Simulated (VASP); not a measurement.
# Be3N2 (R3m) in VASP: further runs

One crystal, Be3N2, is run at these levels: LDA, PBEsol+D3(BJ), PBEsol; tasks: single point, relaxation of cell and atoms.

Program: VASP 6.6.1. These are calculated values, not measurements. Logs are shortened: lines on timing, memory, paths and dates and some standing lists are left out, and cuts for length are marked.

**1. The structure**

The structure is trigonal, space group R3m (No. 160). The conventional cell has a = 2.810 Å, b = 2.810 Å, c = 14.394 Å, α = 90.00°, β = 90.00°, γ = 120.00°. Be (site symmetry 3m) has 3 N at 1.63 Å as nearest neighbours. Be (site symmetry 3m) is surrounded by 4 N at 1.63 to 1.82 Å. Around Be (site symmetry 3m) lie 4 N at 1.66 to 1.76 Å. N (site symmetry 3m) has 5 Be at 1.63 to 1.66 Å as nearest neighbours. Around N (site symmetry 3m) lie 6 Be at 1.76 to 1.82 Å.

The cell comes from a database or a generator and needn't be the stable form of this composition.

**2. Single point, LDA**

Contents of INCAR:

```
ALGO = Normal
EDIFF = 1E-6
ENCUT = 520
ISIF = 2
ISMEAR = 0
LASPH = T
LCHARG = F
LREAL = F
LWAVE = F
NBANDS = 16
NELM = 60
PREC = Accurate
SIGMA = 0.01
```

Contents of KPOINTS:

```
k-points
0
Gamma
  5 5 5
```

Contents of POSCAR:

```
Be3N2
1.0
    1.4050125450      0.8111843711      4.7980869592
   -1.4050125450      0.8111843711      4.7980869592
    0.0000000000     -1.6223687421      4.7980869592
Be N
3 2
Direct
    0.8584054918      0.8584054918      0.8584054918
    0.3178197651      0.3178197651      0.3178197651
    0.0888747464      0.0888747464      0.0888747464
    0.2042369524      0.2042369524      0.2042369524
    0.7087640442      0.7087640442      0.7087640442
```

Potentials or basis: VASP PAW LDA potentials, release 64 (Be, N).

Command:

```console
> cat potpaw_LDA.64/Be/POTCAR potpaw_LDA.64/N/POTCAR > POTCAR
> mpirun -np 1 vasp_std > vasp.out
```

OUTCAR:

```text
EDIFF = 1E-6
   ENCUT = 520
   ISIF = 2
   ISMEAR = 0
   LASPH = T
   LREAL = F
   NELM = 60
   PREC = Accurate

 ion  position               nearest neighbor table
   1  0.858  0.858  0.858-   4 1.63   4 1.63   4 1.63   3 2.20   3 2.20   3 2.20
   2  0.318  0.318  0.318-   4 1.63   5 1.82   5 1.82   5 1.82   3 2.21   3 2.21   3 2.21
   3  0.089  0.089  0.089-   4 1.66   5 1.76   5 1.76   5 1.76   1 2.20   1 2.20   1 2.20   2 2.21
                             2 2.21   2 2.21
   4  0.204  0.204  0.204-   1 1.63   1 1.63   1 1.63   2 1.63   3 1.66
   5  0.709  0.709  0.709-   3 1.76   3 1.76   3 1.76   2 1.82   2 1.82   2 1.82

  LATTYP: Found a trigonal (rhomboedric) cell.
 ALAT       =     5.0649500297
 COS(alpha) =     0.8460994863

  Lattice vectors:

 A1 = (   1.4050125450,   0.8111843711,   4.7980869592)
 A2 = (  -1.4050125450,   0.8111843711,   4.7980869592)
 A3 = (   0.0000000000,  -1.6223687421,   4.7980869592)

Analysis of symmetry for initial positions (statically):
=====================================================================
 Subroutine PRICEL returns:
 Original cell was already a primitive cell.

 Routine SETGRP: Setting up the symmetry group for a
 trigonal (rhombohedral) supercell.

 Subroutine GETGRP returns: Found  6 space group operations
 (whereof  6 operations were pure point group operations)
 out of a pool of 12 trial point group operations.

The static configuration has the point symmetry C_3v.

Analysis of symmetry for dynamics (positions and initial velocities):
=====================================================================
 Subroutine PRICEL returns:
 Original cell was already a primitive cell.

 Routine SETGRP: Setting up the symmetry group for a
 trigonal (rhombohedral) supercell.

 Subroutine GETGRP returns: Found  6 space group operations
 (whereof  6 operations were pure point group operations)
 out of a pool of 12 trial point group operations.

The dynamic configuration has the point symmetry C_3v.

 Subroutine INISYM returns: Found  6 space group operations
 (whereof  6 operations are pure point group operations),
 and found     1 'primitive' translations

----------------------------------------------------------------------------------------

                                     Primitive cell

  volume of cell :      32.8110

  direct lattice vectors                    reciprocal lattice vectors
     1.405012545  0.811184371  4.798086959     0.355868709  0.205460895  0.069472133
    -1.405012545  0.811184371  4.798086959    -0.355868709  0.205460895  0.069472133
     0.000000000 -1.622368742  4.798086959     0.000000000 -0.410921789  0.069472133

  length of vectors
     5.064950030  5.064950030  5.064950030     0.416753037  0.416753037  0.416753037

  position of ions in fractional coordinates (direct lattice)
     0.858405492  0.858405492  0.858405492
     0.317819765  0.317819765  0.317819765
     0.088874746  0.088874746  0.088874746
     0.204236952  0.204236952  0.204236952
     0.708764044  0.708764044  0.708764044

  ion indices of the primitive-cell ions
   primitive index   ion index
                 1           1
                 2           2
                 3           3
                 4           4
                 5           5

----------------------------------------------------------------------------------------

 KPOINTS: k-points

Automatic generation of k-mesh.
 Grid dimensions read from file:
 generate k-points for:    5    5    5

 Generating k-lattice:

  Cartesian coordinates                     Fractional coordinates (reciprocal lattice)
     0.071173742  0.041092179  0.013894427     0.200000000  0.000000000  0.000000000
    -0.071173742  0.041092179  0.013894427     0.000000000  0.200000000  0.000000000
     0.000000000 -0.082184358  0.013894427     0.000000000  0.000000000  0.200000000

  Length of vectors
     0.083350607  0.083350607  0.083350607

  Shift w.r.t. Gamma in fractional coordinates (k-lattice)
     0.000000000  0.000000000  0.000000000

 Subroutine IBZKPT returns following result:
 ===========================================

 Found     19 irreducible k-points:

 Following reciprocal coordinates:
            Coordinates               Weight
  0.000000  0.000000  0.000000      1.000000
  0.200000  0.000000  0.000000      6.000000
  0.400000  0.000000  0.000000      6.000000
  0.200000  0.200000  0.000000      6.000000
  0.400000  0.200000  0.000000     12.000000
 -0.400000  0.200000 -0.000000     12.000000
[... 11 lines left out ...]
  0.400000  0.400000  0.400000      2.000000
 -0.400000  0.400000  0.400000      6.000000
   k-points           NKPTS =     19   k-points in BZ     NKDIM =     19   number of bands    NBANDS=     16
   number of dos      NEDOS =    301   number of ions     NIONS =      5
   total plane-waves  NPLWV =  64000
   dimension x,y,z NGX =    40 NGY =   40 NGZ =   40
   dimension x,y,z NGXF=    80 NGYF=   80 NGZF=   80
   ions per type =               3   2
   NGX,Y,Z   is equivalent  to a cutoff of  13.13, 13.13, 13.13 a.u.
   NGXF,Y,Z  is equivalent  to a cutoff of  26.26, 26.26, 26.26 a.u.
 SYSTEM =  unknown system
   PREC   = accura    normal or accurate (medium, high low for compatibility)
   ISTART =      0    job   : 0-new  1-cont  2-samecut
   ICHARG =      2    charge: 1-file 2-atom 10-const
   ISPIN  =      1    spin polarized calculation?
   LNONCOLLINEAR =      F non collinear calculations
   LSORBIT =      F    spin-orbit coupling
   LASPH  =      T    aspherical Exc in radial PAW
   ENCUT  =  520.0 eV  38.22 Ry    6.18 a.u.   9.42  9.42  9.42*2*pi/ulx,y,z
   NELM   =     60;   NELMIN=  2; NELMDL= -5     # of ELM steps
   EDIFF  = 0.1E-05   stopping-criterion for ELM
   LREAL  =      F    real-space projection
   EDIFFG = 0.1E-04   stopping-criterion for IOM
   NSW    =      0    number of steps for IOM
   IBRION =     -1    ionic relax: 0-MD 1-quasi-New 2-CG
   NFREE  =      0    steps in history (QN), initial steepest desc. (CG)
   ISIF   =      2    stress and relaxation
   ISYM   =      2    0-nonsym 1-usesym 2-fastsym
   POTIM  = 0.5000    time-step for ionic-motion
   TEBEG  =    0.0;   TEEND  =   0.0 temperature during run
   PSTRESS=    0.0 pullay stress
   NELECT =      16.0000    total number of electrons
   NUPDOWN=      -1.0000    fix difference up-down
   EMIN   =  10.00;   EMAX   =-10.00  energy-range for DOS
   EFERMI =   0.00;   METHOD = LEGACY
   ISMEAR =     0;   SIGMA  =   0.01  broadening in eV -4-tet -1-fermi 0-gaus
   EFERMI_NEDOS =   21; number of points for ismear=-14 and -15
   IALGO  =     38    algorithm
   IMIX   =      4    mixing-type and parameters
     AMIX     =   0.40;   BMIX     =  1.00
     AMIX_MAG =   1.60;   BMIX_MAG =  1.00
  volume/ion in A,a.u.               =       6.56        44.28
  Fermi-wavevector in a.u.,A,eV,Ry     =   1.288571  2.435047 22.591330  1.660416
  Thomas-Fermi vector in A             =   2.420517
   LORBIT       =      0    0 simple, 1 ext, 2 COOP (PROOUT), +10 PAW based schemes
   GGA     = CA    functional components
   LHFCALC =     F    Hartree Fock is set to
   AEXX    =    0.0000 exact exchange contribution
   IVDW    =     0    specifies the selected vdW correction
   LEPSILON=     F    determine dielectric tensor
   LRPA    =     F    only Hartree local field effects (RPA)
 non-spin polarized calculation
 Gauss-broadening in eV      SIGMA  =   0.01
  energy-cutoff  :      520.00
  volume of cell :       32.81
 maximum number of plane-waves:       894
 NGX is ok and might be reduce to    40
   NGX = 19   NGY = 19   NGZ = 19

 number of electron      15.9999999 magnetization

 Free energy of the ion-electron system (eV)
  ---------------------------------------------------
  ext. energy  EPLUGINS =         0.00000000
  ---------------------------------------------------
  free energy    TOTEN  =       -36.71471660 eV

  energy without entropy =      -36.71471660  energy(sigma->0) =      -36.71471660

 E-fermi :   6.0766     XC(G=0): -11.7432

 val. band max:        6.0188466500   @ k =   0.0000   0.0000   0.0000
 cond. band min:       9.3536788515   @ k =  -0.4000  -0.4000   0.2000
 fundamental gap:      3.3348322015
 Fermi energy:         6.0766130542

 k-point     1 :       0.0000    0.0000    0.0000
  band No.  band energies     occupation
      1     -10.5047      2.00000
      2      -8.1594      2.00000
      3      -1.8075      2.00000
      4       4.7337      2.00000
      5       4.7337      2.00000
      6       5.5555      2.00000
[... 8 lines left out ...]
     15      17.6749      0.00000
     16      18.7018      0.00000

 k-point     2 :       0.2000    0.0000    0.0000
  band No.  band energies     occupation
      1      -9.9223      2.00000
      2      -7.8374      2.00000
      3      -1.0741      2.00000
      4       2.4177      2.00000
      5       3.9146      2.00000
      6       3.9554      2.00000
[... 8 lines left out ...]
     15      19.2635      0.00000
     16      19.5599      0.00000

 k-point     3 :       0.4000    0.0000    0.0000
  band No.  band energies     occupation
      1      -8.4723      2.00000
      2      -7.3835      2.00000
      3      -0.9179      2.00000
      4       0.9927      2.00000
      5       1.4209      2.00000
      6       2.9932      2.00000
[... 8 lines left out ...]
     15      19.4597      0.00000
     16      19.7326      0.00000
[... 267 lines left out ...]
 k-point    18 :       0.4000    0.4000    0.4000
  band No.  band energies     occupation
      1     -10.1042      2.00000
      2      -8.9592      2.00000
      3       0.1445      2.00000
      4       2.9277      2.00000
      5       4.9267      2.00000
      6       4.9267      2.00000
[... 8 lines left out ...]
     15      18.0484      0.00000
     16      18.5811      0.00000

 k-point    19 :      -0.4000    0.4000    0.4000
  band No.  band energies     occupation
      1      -9.4965      2.00000
      2      -8.5983      2.00000
      3       0.9311      2.00000
      4       1.7606      2.00000
      5       2.9662      2.00000
      6       3.8452      2.00000
[... 8 lines left out ...]
     15      18.6542      0.00000
     16      19.6597      0.00000

------------------------ aborting loop because EDIFF is reached ----------------------------------------

  FORCE on cell =-STRESS in cart. coord.  units (eV):
  Direction    XX          YY          ZZ          XY          YZ          ZX
  --------------------------------------------------------------------------------------
  -------------------------------------------------------------------------------------
  Total        0.1167038      0.1167038      0.0951747      0.0000000      0.0000000      0.0000000
  in kB        5.6987079      5.6987079      4.6474320      0.0000000      0.0000000      0.0000000
  external PRESSURE =       5.3482826 kB  Pullay stress =       0.0000000 kB

 VOLUME and BASIS-vectors are now :
 -----------------------------------------------------------------------------
  energy-cutoff  :      520.00
  volume of cell :       32.81
      direct lattice vectors                 reciprocal lattice vectors
     1.405012545  0.811184371  4.798086959     0.355868709  0.205460895  0.069472133
    -1.405012545  0.811184371  4.798086959    -0.355868709  0.205460895  0.069472133
     0.000000000 -1.622368742  4.798086959     0.000000000 -0.410921789  0.069472133

 POSITION                                       TOTAL-FORCE (eV/Angst)
 -----------------------------------------------------------------------------------
      0.00000      0.00000     12.35611         0.000000      0.000000      0.007241
      0.00000      0.00000      4.57478         0.000000     -0.000000     -0.013954
      0.00000      0.00000      1.27929         0.000000      0.000000      0.002649
      0.00000      0.00000      2.93984         0.000000      0.000000      0.004607
      0.00000      0.00000     10.20213         0.000000     -0.000000     -0.000544
 -----------------------------------------------------------------------------------
    total drift:                               -0.000000     -0.000000     -0.000868

  FREE ENERGIE OF THE ION-ELECTRON SYSTEM (eV)
  ---------------------------------------------------
  free  energy   TOTEN  =       -36.7147166043 eV

  energy  without entropy=      -36.7147166043  energy(sigma->0) =      -36.71471660
```

Wall time 9.3 s (1 thread of Intel Xeon 6975P-C (Granite Rapids), shared host); peak memory 0.18 GiB.

What came out:

```yaml
Free_energy: -36.7147 eV
Pressure: 0.5 GPa
Largest_force: 0.014 eV/Å
Band_gap_on_the_k_mesh: 3.33 eV, indirect (least direct gap 4.63 eV)
```

Forces in eV/Å, atoms in the order of the input:
```
Be   0.000  0.000  0.007
Be   0.000  0.000 -0.014
Be   0.000  0.000  0.003
N    0.000  0.000  0.005
N    0.000  0.000 -0.001
```

Stress tensor (GPa, compression positive):
```
0.57 0.00 0.00
0.00 0.57 0.00
0.00 0.00 0.46
```

Caveat: the k mesh is coarse (spacing up to 0.52 Å⁻¹), so the values aren't converged; an odd mesh through Γ misses points on the zone boundary, where band edges often lie. Expect the measured gap to be larger: semilocal functionals such as LDA lack the derivative discontinuity.

**3. Single point, PBEsol+D3(BJ)**

This run uses another cell than the first one, of 6.60 Å³/atom, 1.006 times its volume.

Contents of INCAR:

```
SYSTEM = Be3N2
ALGO = Normal
EDIFF = 1E-7
ENCUT = 520
GGA = PS
ISIF = 2
ISMEAR = 0
IVDW = 12
LASPH = .True.
LCHARG = .False.
LREAL = .False.
LWAVE = .False.
NBANDS = 16
NELM = 80
PREC = Accurate
SIGMA = 0.01
```

Contents of KPOINTS:

```
k-points
0
Gamma
  5 5 5
  0 0 0
```

Contents of POSCAR:

```
Be3N2
1.0
    1.4076005328      0.8126785466      4.8080278048
   -1.4076005328      0.8126785466      4.8080278048
    0.0000000000     -1.6253570931      4.8080278048
Be N
3 2
Direct
    0.8585846214      0.8585846214      0.8585846214
    0.3178098036      0.3178098036      0.3178098036
    0.0888372978      0.0888372978      0.0888372978
    0.2042908174      0.2042908174      0.2042908174
    0.7085784598      0.7085784598      0.7085784598
```

Potentials or basis: VASP PAW PBE potentials, release 64 (Be, N).

Command:

```console
> cat potpaw_PBE.64/Be/POTCAR potpaw_PBE.64/N/POTCAR > POTCAR
> mpirun -np 1 vasp_std > vasp.out
```

Wall time 12 s (1 thread of Intel Xeon 6975P-C (Granite Rapids), shared host); peak memory 0.22 GiB.

Results (log left out):

- Free energy: -35.7399 eV
- Pressure: 0.7 GPa
- Largest force: 0.009 eV/Å
- Band gap on the k mesh: 3.27 eV, indirect (least direct gap 4.56 eV)
- Dispersion energy per atom: -0.212 eV

Forces on the atoms (eV/Å):
```
Be   0.000  0.000 -0.003
Be   0.000  0.000  0.001
Be   0.000  0.000 -0.005
N    0.000  0.000  0.009
N    0.000  0.000 -0.002
```

Stress tensor (GPa, compression positive):
```
0.71 0.00 0.00
0.00 0.71 0.00
0.00 0.00 0.57
```

Levels at points of the mesh, in eV from the valence-band top:
```tsv
k point	band 4	band 5	band 6	band 7	band 8	band 9	band 10	band 11	band 12	band 13
(0.00, 0.00, 0.00)	-1.26	-1.26	-0.46	0.00	0.00	6.27	7.93	8.32	8.32	10.98
```

Caveat: the k mesh is coarse (spacing up to 0.52 Å⁻¹), so the values aren't converged; the PAW data sets were made with another functional, which shifts forces and pressure a little; an odd mesh through Γ misses points on the zone boundary, where band edges often lie.

[end of part 1 of 2]
